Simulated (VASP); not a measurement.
# MnRh (Pm-3m) in VASP: a series of runs

Runs on MnRh. Level: PBEsol. Tasks: single point.

Everything below comes from runs of VASP 6.6.1. Logs are shortened: lines on timing, memory, paths and dates and some standing lists are left out, and cuts for length are marked.

### Step 1. The cell of the first run

Symmetry: Pm-3m, No. 221, cubic system. Conventional cell: a = 2.924 Å, b = 2.924 Å, c = 2.924 Å, α = 90.00°, β = 90.00°, γ = 90.00°. Within 3.3 Å of Mn (site symmetry m-3m) lie 8 Rh at 2.53 Å and 6 Mn at 2.92 Å. Rh (site symmetry m-3m) has 8 Mn at 2.53 Å and 6 Rh at 2.92 Å within 3.3 Å.

### Step 2. Single point, PBEsol, collinear spin, ferromagnetic start (12.50 Å³/atom)

INCAR

```
SYSTEM = MnRh
PREC = Accurate ; ENCUT = 520
EDIFF = 1E-6 ; ISMEAR = 0
SIGMA = 0.15 ; LREAL = .FALSE.
LASPH = .TRUE. ; NELM = 150
ALGO = Normal ; ISIF = 2
LWAVE = .FALSE. ; LCHARG = .FALSE.
ISPIN = 2 ; MAGMOM = 1.05 0.3
LORBIT = 11 ; NUPDOWN = 1.35
LMAXMIX = 4 ; GGA = PS
NBANDS = 25
```

KPOINTS

```
Automatic mesh
0
G
  16 16 16
  0 0 0
```

POSCAR

```
MnRh
1.0
    2.9239397623      0.0000000000      0.0000000000
    0.0000000000      2.9239397623      0.0000000000
    0.0000000000      0.0000000000      2.9239397623
Mn Rh
1 1
Direct
    0.0000000000      0.0000000000      0.0000000000
    0.5000000000      0.5000000000      0.5000000000
```

Potentials or basis: VASP PAW PBE potentials, release 64 (Mn_pv, Rh_pv).

Run with:

```bash
$ cat potpaw_PBE.64/Mn_pv/POTCAR potpaw_PBE.64/Rh_pv/POTCAR > POTCAR
$ mpirun -np 1 vasp_std > vasp.out
```

OUTCAR:

```text
SYSTEM = MnRh
   PREC = Accurate
   ENCUT = 520
   EDIFF = 1E-6
   ISMEAR = 0
   LREAL = .FALSE.
   LASPH = .TRUE.
   NELM = 150
   ISIF = 2
   ISPIN = 2
   LORBIT = 11
   NUPDOWN = 1.35
   GGA = PS

 ion  position               nearest neighbor table
   1  0.000  0.000  0.000-   2 2.53   2 2.53   2 2.53   2 2.53   2 2.53   2 2.53   2 2.53   2 2.53

   2  0.500  0.500  0.500-   1 2.53   1 2.53   1 2.53   1 2.53   1 2.53   1 2.53   1 2.53   1 2.53

  LATTYP: Found a simple cubic cell.
 ALAT       =     2.9239397623

  Lattice vectors:

 A1 = (   2.9239397623,   0.0000000000,   0.0000000000)
 A2 = (   0.0000000000,   2.9239397623,   0.0000000000)
 A3 = (   0.0000000000,   0.0000000000,   2.9239397623)

Analysis of symmetry for initial positions (statically):
=====================================================================
 Subroutine PRICEL returns:
 Original cell was already a primitive cell.

 Routine SETGRP: Setting up the symmetry group for a
 simple cubic supercell.

 Subroutine GETGRP returns: Found 48 space group operations
 (whereof 48 operations were pure point group operations)
 out of a pool of 48 trial point group operations.

The static configuration has the point symmetry O_h .

Analysis of symmetry for dynamics (positions and initial velocities):
=====================================================================
 Subroutine PRICEL returns:
 Original cell was already a primitive cell.

 Routine SETGRP: Setting up the symmetry group for a
 simple cubic supercell.

 Subroutine GETGRP returns: Found 48 space group operations
 (whereof 48 operations were pure point group operations)
 out of a pool of 48 trial point group operations.

The dynamic configuration has the point symmetry O_h .

Analysis of structural, dynamic, and magnetic symmetry:
=====================================================================
 Subroutine PRICEL returns:
 Original cell was already a primitive cell.

 Routine SETGRP: Setting up the symmetry group for a
 simple cubic supercell.

 Subroutine GETGRP returns: Found 48 space group operations
 (whereof 48 operations were pure point group operations)
 out of a pool of 48 trial point group operations.

The overall configuration has the point symmetry O_h .

 Subroutine INISYM returns: Found 48 space group operations
 (whereof 48 operations are pure point group operations),
 and found     1 'primitive' translations

----------------------------------------------------------------------------------------

                                     Primitive cell

  volume of cell :      24.9980

  direct lattice vectors                    reciprocal lattice vectors
     2.923939762  0.000000000  0.000000000     0.342004310  0.000000000  0.000000000
     0.000000000  2.923939762  0.000000000     0.000000000  0.342004310  0.000000000
     0.000000000  0.000000000  2.923939762     0.000000000  0.000000000  0.342004310

  length of vectors
     2.923939762  2.923939762  2.923939762     0.342004310  0.342004310  0.342004310

  position of ions in fractional coordinates (direct lattice)
     0.000000000  0.000000000  0.000000000
     0.500000000  0.500000000  0.500000000

  ion indices of the primitive-cell ions
   primitive index   ion index
                 1           1
                 2           2

----------------------------------------------------------------------------------------

 KPOINTS: Automatic mesh

Automatic generation of k-mesh.
 Grid dimensions read from file:
 generate k-points for:   16   16   16

 Generating k-lattice:

  Cartesian coordinates                     Fractional coordinates (reciprocal lattice)
     0.021375269  0.000000000  0.000000000     0.062500000  0.000000000  0.000000000
     0.000000000  0.021375269  0.000000000     0.000000000  0.062500000  0.000000000
     0.000000000  0.000000000  0.021375269     0.000000000  0.000000000  0.062500000

  Length of vectors
     0.021375269  0.021375269  0.021375269

  Shift w.r.t. Gamma in fractional coordinates (k-lattice)
     0.000000000  0.000000000  0.000000000

 Subroutine IBZKPT returns following result:
 ===========================================

 Found    165 irreducible k-points:

 Following reciprocal coordinates:
            Coordinates               Weight
  0.000000  0.000000  0.000000      1.000000
  0.062500  0.000000  0.000000      6.000000
  0.125000  0.000000  0.000000      6.000000
  0.187500  0.000000  0.000000      6.000000
  0.250000  0.000000  0.000000      6.000000
  0.312500  0.000000  0.000000      6.000000
[... 16 lines left out ...]
  0.437500  0.125000  0.000000     24.000000
  0.500000  0.125000  0.000000     12.000000
 [... further k-points ...]
   k-points           NKPTS =    165   k-points in BZ     NKDIM =    165   number of bands    NBANDS=     25
   number of dos      NEDOS =    301   number of ions     NIONS =      2
   total plane-waves  NPLWV =  13824
   dimension x,y,z NGX =    24 NGY =   24 NGZ =   24
   dimension x,y,z NGXF=    48 NGYF=   48 NGZF=   48
   ions per type =               1   1
   NGX,Y,Z   is equivalent  to a cutoff of  13.65, 13.65, 13.65 a.u.
   NGXF,Y,Z  is equivalent  to a cutoff of  27.29, 27.29, 27.29 a.u.
 SYSTEM =  MnRh
   PREC   = accura    normal or accurate (medium, high low for compatibility)
   ISTART =      0    job   : 0-new  1-cont  2-samecut
   ICHARG =      2    charge: 1-file 2-atom 10-const
   ISPIN  =      2    spin polarized calculation?
   LNONCOLLINEAR =      F non collinear calculations
   LSORBIT =      F    spin-orbit coupling
   LASPH  =      T    aspherical Exc in radial PAW
   ENCUT  =  520.0 eV  38.22 Ry    6.18 a.u.   5.44  5.44  5.44*2*pi/ulx,y,z
   NELM   =    150;   NELMIN=  2; NELMDL= -5     # of ELM steps
   EDIFF  = 0.1E-05   stopping-criterion for ELM
   LREAL  =      F    real-space projection
   EDIFFG = 0.1E-04   stopping-criterion for IOM
   NSW    =      0    number of steps for IOM
   IBRION =     -1    ionic relax: 0-MD 1-quasi-New 2-CG
   NFREE  =      0    steps in history (QN), initial steepest desc. (CG)
   ISIF   =      2    stress and relaxation
   ISYM   =      2    0-nonsym 1-usesym 2-fastsym
   POTIM  = 0.5000    time-step for ionic-motion
   TEBEG  =    0.0;   TEEND  =   0.0 temperature during run
   PSTRESS=    0.0 pullay stress
   NELECT =      28.0000    total number of electrons
   NUPDOWN=       1.3500    fix difference up-down
   EMIN   =  10.00;   EMAX   =-10.00  energy-range for DOS
   EFERMI =   0.00;   METHOD = LEGACY
   ISMEAR =     0;   SIGMA  =   0.15  broadening in eV -4-tet -1-fermi 0-gaus
   EFERMI_NEDOS =   21; number of points for ismear=-14 and -15
   IALGO  =     38    algorithm
   IMIX   =      4    mixing-type and parameters
     AMIX     =   0.40;   BMIX     =  1.00
     AMIX_MAG =   1.60;   BMIX_MAG =  1.00
  volume/ion in A,a.u.               =      12.50        84.35
  Fermi-wavevector in a.u.,A,eV,Ry     =   1.700170  3.212856 39.328715  2.890579
  Thomas-Fermi vector in A             =   2.780354
   LORBIT       =     11    0 simple, 1 ext, 2 COOP (PROOUT), +10 PAW based schemes
   GGA     = PS    functional components
   LHFCALC =     F    Hartree Fock is set to
   AEXX    =    0.0000 exact exchange contribution
   IVDW    =     0    specifies the selected vdW correction
   LEPSILON=     F    determine dielectric tensor
   LRPA    =     F    only Hartree local field effects (RPA)
 spin polarized calculation
 Gauss-broadening in eV      SIGMA  =   0.15
  energy-cutoff  :      520.00
  volume of cell :       25.00
 maximum number of plane-waves:       695
 NGX is ok and might be reduce to    24
   NGX = 11   NGY = 11   NGZ = 11

 number of electron      27.9999997 magnetization       1.3499994

 Free energy of the ion-electron system (eV)
  ---------------------------------------------------
  ext. energy  EPLUGINS =         0.00000000
  ---------------------------------------------------
  free energy    TOTEN  =       -17.23799768 eV

  energy without entropy =      -17.17297861  energy(sigma->0) =      -17.20548815

 E-fermi :  11.3673     XC(G=0): -14.0560

 val. band max:       11.3631959346   @ k =   0.3750   0.3125   0.3125
 cond. band min:      10.9337158536   @ k =   0.3750   0.1875   0.1875
 fundamental gap:     -0.4294800811
 Fermi energy:        10.9282796518

 spin component 1

 k-point     1 :       0.0000    0.0000    0.0000
  band No.  band energies     occupation
      1     -37.4417      1.00000
      2     -37.4417      1.00000
      3     -37.4417      1.00000
      4     -35.5102      1.00000
      5     -35.5102      1.00000
      6     -35.5102      1.00000
[... 17 lines left out ...]
     24      31.3799      0.00000
     25      31.3799      0.00000

 k-point     2 :       0.0625    0.0000    0.0000
  band No.  band energies     occupation
      1     -37.4436      1.00000
      2     -37.4404      1.00000
      3     -37.4404      1.00000
      4     -35.5181      1.00000
      5     -35.5110      1.00000
      6     -35.5110      1.00000
[... 17 lines left out ...]
     24      31.4174      0.00000
     25      31.4737      0.00000

 k-point     3 :       0.1250    0.0000    0.0000
  band No.  band energies     occupation
      1     -37.4490      1.00000
      2     -37.4366      1.00000
      3     -37.4366      1.00000
      4     -35.5404      1.00000
      5     -35.5131      1.00000
      6     -35.5131      1.00000
[... 552 lines left out ...]
 k-point    23 :       0.4375    0.1250    0.0000
  band No.  band energies     occupation
      1     -37.4953      1.00000
      2     -37.4274      1.00000
      3     -37.4065      1.00000
      4     -35.6957      1.00000
      5     -35.5450      1.00000
      6     -35.5278      1.00000
[... 17 lines left out ...]
     24      30.4196      0.00000
     25      31.6538      0.00000

 k-point    24 :       0.5000    0.1250    0.0000
  band No.  band energies     occupation
      1     -37.4970      1.00000
      2     -37.4271      1.00000
      3     -37.4053      1.00000
      4     -35.7025      1.00000
      5     -35.5455      1.00000
      6     -35.5284      1.00000
[... 17 lines left out ...]
     24      30.4234      0.00000
     25      31.7446      0.00000

 [... further k-points ...]

 spin component 2

 k-point     1 :       0.0000    0.0000    0.0000
  band No.  band energies     occupation
      1     -36.0379      1.00000
      2     -36.0379      1.00000
      3     -36.0379      1.00000
      4     -35.4380      1.00000
      5     -35.4380      1.00000
      6     -35.4380      1.00000
[... 17 lines left out ...]
     24      31.3873      0.00000
     25      31.3873      0.00000

 k-point     2 :       0.0625    0.0000    0.0000
  band No.  band energies     occupation
      1     -36.0378      1.00000
      2     -36.0336      1.00000
      3     -36.0336      1.00000
      4     -35.4481      1.00000
      5     -35.4418      1.00000
      6     -35.4418      1.00000
[... 17 lines left out ...]
     24      31.4269      0.00000
     25      31.4837      0.00000

 k-point     3 :       0.1250    0.0000    0.0000
  band No.  band energies     occupation
      1     -36.0370      1.00000
      2     -36.0211      1.00000
      3     -36.0211      1.00000
      4     -35.4773      1.00000
      5     -35.4527      1.00000
      6     -35.4527      1.00000
[... 552 lines left out ...]
 k-point    23 :       0.4375    0.1250    0.0000
  band No.  band energies     occupation
      1     -36.0414      1.00000
      2     -35.9660      1.00000
      3     -35.9002      1.00000
      4     -35.6727      1.00000
      5     -35.5578      1.00000
      6     -35.5373      1.00000
[... 17 lines left out ...]
     24      30.6813      0.00000
     25      31.3686      0.00000

 k-point    24 :       0.5000    0.1250    0.0000
  band No.  band energies     occupation
      1     -36.0254      1.00000
      2     -35.9850      1.00000
      3     -35.8938      1.00000
      4     -35.6693      1.00000
      5     -35.5636      1.00000
      6     -35.5467      1.00000
[... 17 lines left out ...]
     24      30.5325      0.00000
     25      32.0043      0.00000

 [... further k-points ...]
[... 5 lines left out ...]
  --------------------------------------------------------------------------------------
  -------------------------------------------------------------------------------------
  Total       -0.0113859     -0.0113859     -0.0113859     -0.0000000     -0.0000000      0.0000000
  in kB       -0.7297458     -0.7297458     -0.7297458     -0.0000000     -0.0000000      0.0000000
  external PRESSURE =      -0.7297458 kB  Pullay stress =       0.0000000 kB

 VOLUME and BASIS-vectors are now :
 -----------------------------------------------------------------------------
  energy-cutoff  :      520.00
  volume of cell :       25.00
      direct lattice vectors                 reciprocal lattice vectors
     2.923939762  0.000000000  0.000000000     0.342004310  0.000000000  0.000000000
     0.000000000  2.923939762  0.000000000     0.000000000  0.342004310  0.000000000
     0.000000000  0.000000000  2.923939762     0.000000000  0.000000000  0.342004310

 POSITION                                       TOTAL-FORCE (eV/Angst)
 -----------------------------------------------------------------------------------
      0.00000      0.00000      0.00000         0.000000      0.000000      0.000000
      1.46197      1.46197      1.46197         0.000000      0.000000      0.000000
 -----------------------------------------------------------------------------------
    total drift:                                0.000000      0.000000     -0.000000

  FREE ENERGIE OF THE ION-ELECTRON SYSTEM (eV)
  ---------------------------------------------------
  free  energy   TOTEN  =       -17.2379976831 eV

  energy  without entropy=      -17.1729786089  energy(sigma->0) =      -17.20548815

 total charge

# of ion       s       p       d       tot
------------------------------------------
    1        0.373   6.328   5.098  11.799
    2        0.438   6.338   7.125  13.902
--------------------------------------------------
tot          0.811  12.667  12.223  25.701

 magnetization (x)

# of ion       s       p       d       tot
------------------------------------------
    1        0.000   0.002   1.411   1.413
    2       -0.014  -0.020  -0.049  -0.082
--------------------------------------------------
tot         -0.013  -0.018   1.361   1.330
```

It took 3.3 min on 1 thread of Intel Xeon 8259CL, shared host; peak memory 0.27 GiB.

What came out:

| Item | Value |
| --- | --- |
| Free energy | -17.2380 eV |
| Pressure | -0.1 GPa |
| Net moment | 1.35 μB per cell |
| Site moments | Mn +1.41; Rh -0.08 μB |
| Valence electrons inside the program's atomic spheres | Mn 11.80; Rh 13.90 |

Caveat: the PAW data sets were made with another functional, which shifts forces and pressure a little; the total moment is fixed, so each spin has its own Fermi level and the state may be an excited one.

### Step 3. Single point, PBEsol, collinear spin, ferromagnetic start (13.33 Å³/atom)

This run uses another cell than the first one, of 13.33 Å³/atom.

INCAR

```
PREC = Accurate
ENCUT = 520
EDIFF = 1E-7
ISMEAR = 0
SIGMA = 0.15
LREAL = F
LASPH = T
NELM = 150
ALGO = Normal
ISIF = 2
LWAVE = F
LCHARG = T
ISPIN = 2
MAGMOM = 2.8 0.8
LORBIT = 11
NUPDOWN = 3.6
LMAXMIX = 4
GGA = PS
LELF = T
LVHAR = T
NBANDS = 25
```

KPOINTS

```
regular mesh
0
Gamma
  16 16 16
```

POSCAR

```
MnRh
1.0
    2.9874929526      0.0000000000      0.0000000000
    0.0000000000      2.9874929526      0.0000000000
    0.0000000000      0.0000000000      2.9874929526
Mn Rh
1 1
Direct
    0.0000000000      0.0000000000      0.0000000000
    0.5000000000      0.5000000000      0.5000000000
```

Potentials or basis: VASP PAW PBE potentials, release 64 (Mn_pv, Rh_pv).

Run with:

```bash
$ cat potpaw_PBE.64/Mn_pv/POTCAR potpaw_PBE.64/Rh_pv/POTCAR > POTCAR
$ mpirun -np 1 vasp_std > vasp.out
```

It took 3.9 min on 1 thread of Intel Xeon 8259CL, shared host; peak memory 0.28 GiB.

It converged, with:

| Property | Result |
| --- | --- |
| Free energy | -17.9113 eV |
| Pressure | -3.1 GPa |
| Net moment | 3.60 μB per cell |
| Site moments | Mn +3.17; Rh +0.36 μB |
| Valence electrons inside the program's atomic spheres | Mn 11.65; Rh 13.85 |

Caveat: the cell stands under tension; the PAW data sets were made with another functional, which shifts forces and pressure a little; the total moment is fixed, so each spin has its own Fermi level and the state may be an excited one.
